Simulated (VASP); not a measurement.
**Nb3Cl8: structure and properties in VASP**

Aim: relax Nb3Cl8, then compute properties on the relaxed cell. The steps: relaxing cell and atoms (PBEsol), second relaxation, single point with fields (PBEsol), bands along the symmetry lines (PBEsol), total and projected DOS (PBEsol), independent-particle dielectric function (PBEsol) and band structure (TB-mBJ). The start is a computed cell from the Materials Project.

Program: VASP 6.6.1. Level of theory: PBEsol; plane waves and PAW (Nb_sv, Cl). Results are calculated unless marked as measured.

## Step 1: Set-up

Before any relaxation, the start is as follows. The structure is trigonal, space group P-3m1 (No. 164). The conventional cell has a = 6.801 Å, b = 6.801 Å, c = 12.768 Å, α = 90.00°, β = 90.00°, γ = 120.00°. Nb has 6 Cl at 2.45 to 2.67 Å nearest. Nearest to Cl lie 3 Nb at 2.46 Å. Nearest to Cl lie 3 Nb at 2.67 Å. Nearest to Cl lie 2 Nb at 2.55 Å. Cl has 2 Nb at 2.45 Å nearest. Farther neighbours and most contacts between anions are not listed.

## Step 2: Relaxing cell and atoms (PBEsol)

The start need not lie at this functional's minimum. ISIF = 3 frees volume, shape and positions, and EDIFFG sets the threshold on forces and stress at which the search stops. PBEsol restores the gradient expansion of exchange and is tuned for the cells of solids.

INCAR reads:

```
SYSTEM = Nb3Cl8
PREC = Accurate
ENCUT = 400
EDIFF = 1E-06
NELM = 100
ISMEAR = 0
SIGMA = 0.05
LREAL = Auto
ALGO = Fast
GGA = PS
NBANDS = 117
LASPH = .TRUE.
LORBIT = 11
LWAVE = .FALSE.
LCHARG = .FALSE.
KPAR = 4
NCORE = 2
IBRION = 2
NSW = 60
ISIF = 3
EDIFFG = -0.01
```

POSCAR reads:

```
Nb3Cl8
1.0
    6.8012990154      0.0000000000      0.0000000000
   -3.4006495077      5.8900977261      0.0000000000
    0.0000000000      0.0000000000     12.7679296384
Nb Cl
6 16
Direct
    0.5288938100      0.0577876200      0.2457612000
    0.9422123800      0.4711061900      0.2457612000
    0.5288938100      0.4711061900      0.2457612000
    0.4711061900      0.9422123800      0.7542388000
    0.4711061900      0.5288938100      0.7542388000
    0.0577876200      0.5288938100      0.7542388000
    0.6666666700      0.3333333300      0.1007815700
    0.3333333300      0.6666666700      0.8992184300
    0.3333333300      0.6666666700      0.3515365400
    0.6666666700      0.3333333300      0.6484634600
    0.6699099300      0.8349549700      0.1396830600
    0.1650450300      0.8349549700      0.1396830600
    0.1650450300      0.3300900700      0.1396830600
    0.8349549700      0.1650450300      0.8603169400
    0.3300900700      0.1650450300      0.8603169400
    0.8349549700      0.6699099300      0.8603169400
    0.3368960600      0.1684480300      0.3752418400
    0.8315519700      0.1684480300      0.3752418400
    0.8315519700      0.6631039400      0.3752418400
    0.1684480300      0.8315519700      0.6247581600
    0.6631039400      0.8315519700      0.6247581600
    0.1684480300      0.3368960600      0.6247581600
```

KPOINTS reads:

```
Automatic mesh
0
Gamma
5 5 2
0 0 0
```

The projector-augmented-wave data sets are Nb_sv and Cl (PBE family, release 64).

Command:

```bash
mpirun -np 8 vasp_std
```

The program printed:

```text
[banner, memory and clock lines left out]
running    8 mpi-ranks, on    1 nodes
 distrk:  each k-point on    2 cores,    4 groups
 distr:  one band on    2 cores,    1 groups

 POSCAR found type information on POSCAR NbCl
 POSCAR found :  2 types and      22 ions
|                                                                             |
|               ----> ADVICE to this user running VASP <----                  |
|                                                                             |
|     You enforced a specific xc type in the INCAR file but a different       |
|     [... a line on the potential file left out ...]
|     I HOPE YOU KNOW WHAT YOU ARE DOING!                                     |
|                                                                             |

 LDA part: xc-table for (Slater+PW92), standard interpolation
 POSCAR, INCAR and KPOINTS ok, starting setup
 FFT: planning ... GRIDC
 FFT: planning ... GRID_SOFT
 FFT: planning ... GRID
 WAVECAR not read
 entering main loop
       N       E                     dE             d eps       ncg     rms          rms(c)
DAV:   1     0.164717469560E+04    0.16472E+04   -0.83903E+04  2556   0.124E+03
DAV:   2     0.361564273565E+02   -0.16110E+04   -0.15637E+04  3215   0.413E+02
DAV:   3    -0.119649192868E+03   -0.15581E+03   -0.15349E+03  3032   0.116E+02
DAV:   4    -0.132474851517E+03   -0.12826E+02   -0.12762E+02  4120   0.365E+01
DAV:   5    -0.133204641512E+03   -0.72979E+00   -0.72829E+00  3688   0.588E+00    0.236E+01
RMM:   6    -0.127129398053E+03    0.60752E+01   -0.14427E+01  2946   0.103E+01    0.116E+01
RMM:   7    -0.126900849818E+03    0.22855E+00   -0.68733E+00  3519   0.566E+00    0.506E+00
RMM:   8    -0.126908304785E+03   -0.74550E-02   -0.10494E+00  3661   0.294E+00    0.106E+00
RMM:   9    -0.126931636896E+03   -0.23332E-01   -0.40883E-01  3931   0.148E+00    0.661E-01
RMM:  10    -0.126940966122E+03   -0.93292E-02   -0.16865E-01  3947   0.103E+00    0.388E-01
RMM:  11    -0.126951923247E+03   -0.10957E-01   -0.11666E-01  4054   0.719E-01    0.205E-01
RMM:  12    -0.126957163803E+03   -0.52406E-02   -0.55448E-02  4089   0.511E-01    0.177E-01
RMM:  13    -0.126959869101E+03   -0.27053E-02   -0.29911E-02  4110   0.387E-01    0.554E-02
RMM:  14    -0.126961736643E+03   -0.18675E-02   -0.19793E-02  4186   0.291E-01    0.464E-02
RMM:  15    -0.126962813339E+03   -0.10767E-02   -0.10960E-02  4189   0.222E-01    0.217E-02
RMM:  16    -0.126963473499E+03   -0.66016E-03   -0.67966E-03  4181   0.175E-01    0.137E-02
RMM:  17    -0.126963940427E+03   -0.46693E-03   -0.47493E-03  4124   0.140E-01    0.300E-02
RMM:  18    -0.126964218692E+03   -0.27827E-03   -0.28816E-03  4061   0.112E-01    0.427E-02
WARNING in EDDRMM: call to ZHEGV failed, returncode =   6  3     49
RMM:  19    -0.126964428695E+03   -0.21000E-03   -0.21150E-03  4052   0.939E-02    0.701E-02
RMM:  20    -0.126964552485E+03   -0.12379E-03   -0.13516E-03  4034   0.756E-02    0.616E-02
RMM:  21    -0.126964644494E+03   -0.92008E-04   -0.95356E-04  4009   0.618E-02    0.670E-02
RMM:  22    -0.126964704329E+03   -0.59835E-04   -0.63343E-04  3990   0.507E-02    0.719E-02
RMM:  23    -0.126964745199E+03   -0.40871E-04   -0.45112E-04  3942   0.417E-02    0.718E-02
WARNING in EDDRMM: call to ZHEGV failed, returncode =   6  3     38
WARNING in EDDRMM: call to ZHEGV failed, returncode =   6  3     45
RMM:  24    -0.126964777906E+03   -0.32706E-04   -0.29802E-04  3859   0.359E-02    0.863E-02
WARNING in EDDRMM: call to ZHEGV failed, returncode =   6  3     28
RMM:  25    -0.126964809943E+03   -0.32038E-04   -0.27261E-04  3747   0.323E-02    0.102E-01
RMM:  26    -0.126964828143E+03   -0.18199E-04   -0.19189E-04  3628   0.260E-02    0.105E-01
RMM:  27    -0.126964839090E+03   -0.10948E-04   -0.12482E-04  3351   0.209E-02    0.107E-01
RMM:  28    -0.126964853106E+03   -0.14016E-04   -0.85694E-05  3259   0.190E-02    0.117E-01
RMM:  29    -0.126964855074E+03   -0.19673E-05   -0.77093E-05  2779   0.157E-02    0.112E-01
RMM:  30    -0.126964857736E+03   -0.26620E-05   -0.49932E-05  2552   0.137E-02    0.112E-01
RMM:  31    -0.126964855691E+03    0.20451E-05   -0.32721E-05  2578   0.129E-02    0.104E-01
RMM:  32    -0.126964857484E+03   -0.17936E-05   -0.33829E-05  2257   0.109E-02    0.101E-01
WARNING in EDDRMM: call to ZHEGV failed, returncode =   6  3     44
WARNING in EDDRMM: call to ZHEGV failed, returncode =   6  3     28
RMM:  33    -0.126964859960E+03   -0.24754E-05   -0.21120E-05  2160   0.931E-03    0.100E-01
RMM:  34    -0.126964861593E+03   -0.16336E-05   -0.16383E-05  2084   0.783E-03    0.101E-01
RMM:  35    -0.126964859975E+03    0.16185E-05   -0.11727E-05  1959   0.765E-03    0.975E-02
RMM:  36    -0.126964860933E+03   -0.95853E-06   -0.98172E-06  1882   0.633E-03
   1 F= -.12696486E+03 E0= -.12694950E+03  d E =-.126965E+03
 curvature:   0.00 expect dE= 0.000E+00 dE for cont linesearch  0.000E+00
 trial: gam= 0.00000 g(F)=  0.206E+00 g(S)=  0.910E+00 ort = 0.000E+00 (trialstep = 0.100E+01)
 search vector abs. value=  0.112E+01
 bond charge predicted
       N       E                     dE             d eps       ncg     rms          rms(c)
DAV:   1    -0.134198995207E+03   -0.72341E+01   -0.25736E+02  3026   0.659E+01    0.236E+01
RMM:   2    -0.127892363075E+03    0.63066E+01   -0.15284E+01  2895   0.152E+01    0.745E+00
RMM:   3    -0.126728966661E+03    0.11634E+01   -0.92259E+00  2861   0.927E+00    0.444E+00
RMM:   4    -0.126862856377E+03   -0.13389E+00   -0.14225E+00  3183   0.369E+00    0.232E+00
RMM:   5    -0.126912316834E+03   -0.49460E-01   -0.47861E-01  3320   0.161E+00    0.115E+00
RMM:   6    -0.126932142840E+03   -0.19826E-01   -0.95991E-02  3703   0.791E-01    0.553E-01
RMM:   7    -0.126939246881E+03   -0.71040E-02   -0.43956E-02  3931   0.453E-01    0.274E-01
RMM:   8    -0.126940678778E+03   -0.14319E-02   -0.72831E-03  4087   0.208E-01    0.105E-01
RMM:   9    -0.126940985617E+03   -0.30684E-03   -0.32025E-03  4183   0.134E-01    0.625E-02
RMM:  10    -0.126941128338E+03   -0.14272E-03   -0.14987E-03  4161   0.843E-02    0.595E-02
RMM:  11    -0.126941212408E+03   -0.84070E-04   -0.78040E-04  4136   0.657E-02    0.881E-02
WARNING in EDDRMM: call to ZHEGV failed, returncode =   6  3     50
RMM:  12    -0.126941249137E+03   -0.36729E-04   -0.45925E-04  4065   0.498E-02    0.709E-02
RMM:  13    -0.126941262103E+03   -0.12966E-04   -0.29092E-04  3969   0.398E-02    0.472E-02
RMM:  14    -0.126941279201E+03   -0.17098E-04   -0.19033E-04  3879   0.307E-02    0.424E-02
WARNING in EDDRMM: call to ZHEGV failed, returncode =   8  4     33
WARNING in EDDRMM: call to ZHEGV failed, returncode =   8  4     39
RMM:  15    -0.126941291486E+03   -0.12286E-04   -0.11979E-04  3566   0.249E-02    0.473E-02
RMM:  16    -0.126941297402E+03   -0.59156E-05   -0.81232E-05  3431   0.212E-02    0.368E-02
WARNING in EDDRMM: call to ZHEGV failed, returncode =   6  3     49
RMM:  17    -0.126941303158E+03   -0.57559E-05   -0.60436E-05  3112   0.176E-02    0.351E-02
RMM:  18    -0.126941304894E+03   -0.17365E-05   -0.39193E-05  3156   0.168E-02    0.189E-02
WARNING in EDDRMM: call to ZHEGV failed, returncode =   6  3     88
WARNING in EDDRMM: call to ZHEGV failed, returncode =   6  3     25
RMM:  19    -0.126941308547E+03   -0.36528E-05   -0.37998E-05  2463   0.138E-02    0.127E-02
RMM:  20    -0.126941310969E+03   -0.24219E-05   -0.21138E-05  2301   0.109E-02    0.120E-02
RMM:  21    -0.126941312397E+03   -0.14277E-05   -0.13437E-05  2148   0.954E-03    0.129E-02
WARNING in EDDRMM: call to ZHEGV failed, returncode =   6  3     91
RMM:  22    -0.126941313358E+03   -0.96096E-06   -0.95547E-06  2101   0.793E-03
   2 F= -.12694131E+03 E0= -.12692751E+03  d E =0.235476E-01
[...]
WARNING in EDDRMM: call to ZHEGV failed, returncode =   6  3     60
[...]
WARNING in EDDRMM: call to ZHEGV failed, returncode =   8  4     94
[... from here on, the cycles between the ionic steps are left out ...]
   3 F= -.12725162E+03 E0= -.12723706E+03  d E =-.286764E+00
   4 F= -.12725162E+03 E0= -.12723708E+03  d E =-.286760E+00
[...]
WARNING in EDDRMM: call to ZHEGV failed, returncode =   8  4     42
[...]
WARNING in EDDRMM: call to ZHEGV failed, returncode =   8  4     63
[...]
WARNING in EDDRMM: call to ZHEGV failed, returncode =   6  3     73
[...]
WARNING in EDDRMM: call to ZHEGV failed, returncode =   6  3     58
   5 F= -.12727164E+03 E0= -.12725804E+03  d E =-.200198E-01
[...]
WARNING in EDDRMM: call to ZHEGV failed, returncode =   6  3     31
[...]
WARNING in EDDRMM: call to ZHEGV failed, returncode =   6  3     54
WARNING in EDDRMM: call to ZHEGV failed, returncode =   6  3     77
   6 F= -.12727257E+03 E0= -.12725879E+03  d E =-.209494E-01
[...]
WARNING in EDDRMM: call to ZHEGV failed, returncode =   6  3     26
[...]
WARNING in EDDRMM: call to ZHEGV failed, returncode =   6  3     45
   7 F= -.12727536E+03 E0= -.12726151E+03  d E =-.278865E-02
[...]
WARNING in EDDRMM: call to ZHEGV failed, returncode =   8  4     42
[...]
WARNING in EDDRMM: call to ZHEGV failed, returncode =   8  4     61
[...]
WARNING in EDDRMM: call to ZHEGV failed, returncode =   6  3     76
   8 F= -.12727602E+03 E0= -.12726212E+03  d E =-.344976E-02
[...]
WARNING in EDDRMM: call to ZHEGV failed, returncode =   6  3     29
[...]
WARNING in EDDRMM: call to ZHEGV failed, returncode =   6  3     83
[...]
WARNING in EDDRMM: call to ZHEGV failed, returncode =   6  3     81
   9 F= -.12727681E+03 E0= -.12726280E+03  d E =-.788391E-03
[...]
WARNING in EDDRMM: call to ZHEGV failed, returncode =   6  3     47
  10 F= -.12727699E+03 E0= -.12726301E+03  d E =-.970477E-03
  11 F= -.12727715E+03 E0= -.12726319E+03  d E =-.163377E-03
  12 F= -.12727715E+03 E0= -.12726319E+03  d E =-.164240E-03
  13 F= -.12727715E+03 E0= -.12726319E+03  d E =-.164164E-03
 curvature:  -0.35 expect dE=-0.221E-04 dE for cont linesearch -0.823E-06
 ZBRENT: accuracy reached
 trial: gam= 0.09580 g(F)=  0.574E-04 g(S)=  0.611E-05 ort = 0.327E-04 (trialstep = 0.880E+00)
 search vector abs. value=  0.739E-04
 bond charge predicted
       N       E                     dE             d eps       ncg     rms          rms(c)
DAV:   1    -0.127277182070E+03   -0.27429E-04   -0.61343E-03  2592   0.257E-01    0.572E-02
RMM:   2    -0.127277201279E+03   -0.19209E-04   -0.50186E-04  2986   0.884E-02    0.212E-02
RMM:   3    -0.127277205153E+03   -0.38738E-05   -0.97930E-05  3241   0.325E-02    0.133E-02
RMM:   4    -0.127277203114E+03    0.20381E-05   -0.11318E-05  3012   0.117E-02    0.858E-03
RMM:   5    -0.127277201450E+03    0.16644E-05   -0.94625E-06  2736   0.882E-03    0.279E-03
RMM:   6    -0.127277201291E+03    0.15885E-06   -0.21709E-06  1646   0.515E-03
  14 F= -.12727720E+03 E0= -.12726324E+03  d E =-.465061E-04
 trial-energy change:   -0.000047  1 .order   -0.000034   -0.000059   -0.000009
 step:   0.9423(harm=  1.0439)  dis= 0.00068  next Energy=  -127.277202 (dE=-0.468E-04)
 reached required accuracy - stopping structural energy minimisation
```

Wall time 37 min (8 MPI ranks of Intel Xeon Platinum 8488C (Sapphire Rapids), shared host); peak memory 3.5 GiB; 4.9 h of CPU time.

The logs omit lines about the potential files and the build; timing stands in the text.

(Part 1 of 7 ends here.)

[Lines on the potential files, build, host, timing and source positions are cut from VASP's logs without a mark.]

[Logs are printed without paths, hosts, clocks, repeated set-up lines and the standing remarks that a program may print on its own settings, such as how far it seeks lower states.]

[Hosts, paths, dates, database ids (printed as entryN), source tags and the programs' standing remarks are cut or masked in the printed files.]

[A measured line is paired with the nearest computed mode of its activity, which favours agreement.]

[In band tables of VASP the shares of atoms and orbitals are scaled to a sum of 1 inside the atoms' spheres.]
